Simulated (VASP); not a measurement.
# AlInSb2 (P-4m2) in VASP: notebook, part 2 of 2

VASP 6.6.1.

### 5 Single point, HSE06

Input file POSCAR:

```
AlInSb2
1.0
    4.5061655400      0.0000000000      0.0000000000
    0.0000000000      4.5061655400      0.0000000000
    0.0000000000      0.0000000000      6.3488229900
Sb In Al
2 1 1
Direct
    0.5000000000      0.0000000000      0.7666346300
    0.0000000000      0.5000000000      0.2333653700
    0.5000000000      0.5000000000      0.5000000000
    0.0000000000      0.0000000000      0.0000000000
```

Input file INCAR.step1:

```
ALGO = Normal
EDIFF = 1E-5
ENCUT = 400
GGA = PE
ISIF = 2
ISMEAR = 0
LASPH = True
LCHARG = False
LREAL = False
LWAVE = True
NBANDS = 21
NELM = 100
NKRED = 1
PREC = Accurate
SIGMA = 0.01
```

Input file INCAR.step2:

```
ALGO = Normal
EDIFF = 1E-6
ENCUT = 400
GGA = PE
HFSCREEN = 0.2
ISIF = 2
ISMEAR = 0
ISTART = 1
LASPH = True
LCHARG = False
LHFCALC = True
LREAL = False
LWAVE = False
NBANDS = 21
NELM = 100
NKRED = 1
PREC = Accurate
PRECFOCK = Fast
SIGMA = 0.01
```

Input file KPOINTS:

```
k-points
0
Gamma
  4 4 3
```

Potentials or basis: VASP PAW PBE potentials, release 64 (Sb, In_d, Al).

The run is started by

```sh
$ cat potpaw_PBE.64/Sb/POTCAR potpaw_PBE.64/In_d/POTCAR potpaw_PBE.64/Al/POTCAR > POTCAR
$ cp INCAR.step1 INCAR
$ mpirun -np 1 vasp_std > vasp.out
$ cp INCAR.step2 INCAR
$ mpirun -np 1 vasp_std > vasp.out
```

OUTCAR:

```text
EDIFF = 1E-6
   ENCUT = 400
   GGA = PE
   HFSCREEN = 0.2
   ISIF = 2
   ISMEAR = 0
   ISTART = 1
   LASPH = True
   LHFCALC = True
   LREAL = False
   NELM = 100
   NKRED = 1
   PREC = Accurate
   PRECFOCK = Fast

 Found     12 irreducible k-points:

 Following reciprocal coordinates:
            Coordinates               Weight
[... 235 lines left out ...]
------------------------ aborting loop because EDIFF is reached ----------------------------------------

  FORCE on cell =-STRESS in cart. coord.  units (eV):
  Direction    XX          YY          ZZ          XY          YZ          ZX
  --------------------------------------------------------------------------------------
  -------------------------------------------------------------------------------------
  Total       -0.5017653     -0.5017653     -0.7795078      0.0000000      0.0000000      0.0000000
  in kB       -6.2359654     -6.2359654     -9.6877639      0.0000000      0.0000000      0.0000000
  external PRESSURE =      -7.3865649 kB  Pullay stress =       0.0000000 kB

 VOLUME and BASIS-vectors are now :
 -----------------------------------------------------------------------------
  energy-cutoff  :      400.00
  volume of cell :      128.92
      direct lattice vectors                 reciprocal lattice vectors
     4.506165540  0.000000000  0.000000000     0.221918168  0.000000000  0.000000000
     0.000000000  4.506165540  0.000000000     0.000000000  0.221918168  0.000000000
     0.000000000  0.000000000  6.348822990     0.000000000  0.000000000  0.157509510

 POSITION                                       TOTAL-FORCE (eV/Angst)
 -----------------------------------------------------------------------------------
      2.25308      0.00000      4.86723         0.000000     -0.000000      0.017629
      0.00000      2.25308      1.48160         0.000000     -0.000000     -0.017629
      2.25308      2.25308      3.17441         0.000000      0.000000      0.000000
      0.00000      0.00000      0.00000        -0.000000     -0.000000      0.000000
 -----------------------------------------------------------------------------------
    total drift:                               -0.000019     -0.000002     -0.000002

  FREE ENERGIE OF THE ION-ELECTRON SYSTEM (eV)
  ---------------------------------------------------
  free  energy   TOTEN  =       -18.2148234944 eV

  energy  without entropy=      -18.2148234944  energy(sigma->0) =      -18.21482349
```

OUTCAR.step1:

```text
EDIFF = 1E-5
   ENCUT = 400
   GGA = PE
   ISIF = 2
[... 259 lines left out ...]
      2.25308      0.00000      4.86723        -0.000000     -0.000000      0.085892
      0.00000      2.25308      1.48160         0.000000     -0.000000     -0.085892
      2.25308      2.25308      3.17441         0.000000      0.000000      0.000000
      0.00000      0.00000      0.00000         0.000000     -0.000000      0.000000
 -----------------------------------------------------------------------------------
    total drift:                                0.000000      0.000000      0.000000

  FREE ENERGIE OF THE ION-ELECTRON SYSTEM (eV)
  ---------------------------------------------------
  free  energy   TOTEN  =       -15.0208995731 eV

  energy  without entropy=      -15.0208995731  energy(sigma->0) =      -15.02089957
```

OSZICAR.step1:

```text
N       E                     dE             d eps       ncg     rms          rms(c)
DAV:   1     0.148167433499E+03    0.14817E+03   -0.89275E+03   504   0.882E+02
DAV:   2    -0.327045909753E+01   -0.15144E+03   -0.14754E+03   544   0.238E+02
DAV:   3    -0.148827451691E+02   -0.11612E+02   -0.11466E+02   654   0.758E+01
DAV:   4    -0.152099728071E+02   -0.32723E+00   -0.32699E+00   605   0.146E+01
DAV:   5    -0.152272059986E+02   -0.17233E-01   -0.17233E-01   767   0.312E+00    0.534E+00
DAV:   6    -0.150495826582E+02    0.17762E+00   -0.27509E-01   725   0.606E+00    0.322E+00
DAV:   7    -0.150185762524E+02    0.31006E-01   -0.18183E-01   673   0.288E+00    0.735E-01
DAV:   8    -0.150193666356E+02   -0.79038E-03   -0.17975E-02   633   0.137E+00    0.484E-01
DAV:   9    -0.150204518319E+02   -0.10852E-02   -0.21639E-03   577   0.291E-01    0.156E-01
DAV:  10    -0.150207978626E+02   -0.34603E-03   -0.27361E-04   565   0.826E-02    0.542E-02
DAV:  11    -0.150208856060E+02   -0.87743E-04   -0.88888E-05   564   0.650E-02    0.934E-03
DAV:  12    -0.150208985969E+02   -0.12991E-04   -0.14307E-05   484   0.232E-02    0.769E-03
DAV:  13    -0.150208995731E+02   -0.97618E-06   -0.28537E-06   383   0.954E-03
   1 F= -.15020900E+02 E0= -.15020900E+02  d E =-.283142E-39
```

The run converged, but some of its settings lie outside the range that counts as converged, so its numbers aren't taken as properties of the crystal.

Results:

```
Free energy            : -18.2148 eV
Pressure               : -0.7 GPa
Largest force          : 0.018 eV/Å
Band gap on the k mesh : 1.21 eV, direct
```

Caveat: the PAW data sets were made with another functional, which shifts forces and pressure a little; spin-orbit coupling is left out, which moves the levels of the heavy elements; an odd mesh through Γ misses points on the zone boundary, where band edges often lie.

### 6 Single point, HSE06

POSCAR is that of step 5.

Changes to INCAR.step1 since step 5:

```diff
@@ -2,3 +2,3 @@
 EDIFF = 1E-5
-ENCUT = 400
+ENCUT = 520
 GGA = PE
```

Changes to INCAR.step2 since step 5:

```diff
@@ -2,3 +2,3 @@
 EDIFF = 1E-6
-ENCUT = 400
+ENCUT = 520
 GGA = PE
```

KPOINTS is that of step 5.

Potentials or basis: VASP PAW PBE potentials, release 64 (Sb, In_d, Al).

The run is started by

```sh
$ cat potpaw_PBE.64/Sb/POTCAR potpaw_PBE.64/In_d/POTCAR potpaw_PBE.64/Al/POTCAR > POTCAR
$ cp INCAR.step1 INCAR
$ mpirun -np 1 vasp_std > vasp.out
$ cp INCAR.step2 INCAR
$ mpirun -np 1 vasp_std > vasp.out
```

The run converged, but some of its settings lie outside the range that counts as converged, so its numbers aren't taken as properties of the crystal.

Results:

```yaml
Free_energy: -18.2154 eV
Pressure: -0.7 GPa
Largest_force: 0.018 eV/Å
Band_gap_on_the_k_mesh: 1.21 eV, direct
```

Caveat: the PAW data sets were made with another functional, which shifts forces and pressure a little; spin-orbit coupling is left out, which moves the levels of the heavy elements; an odd mesh through Γ misses points on the zone boundary, where band edges often lie.
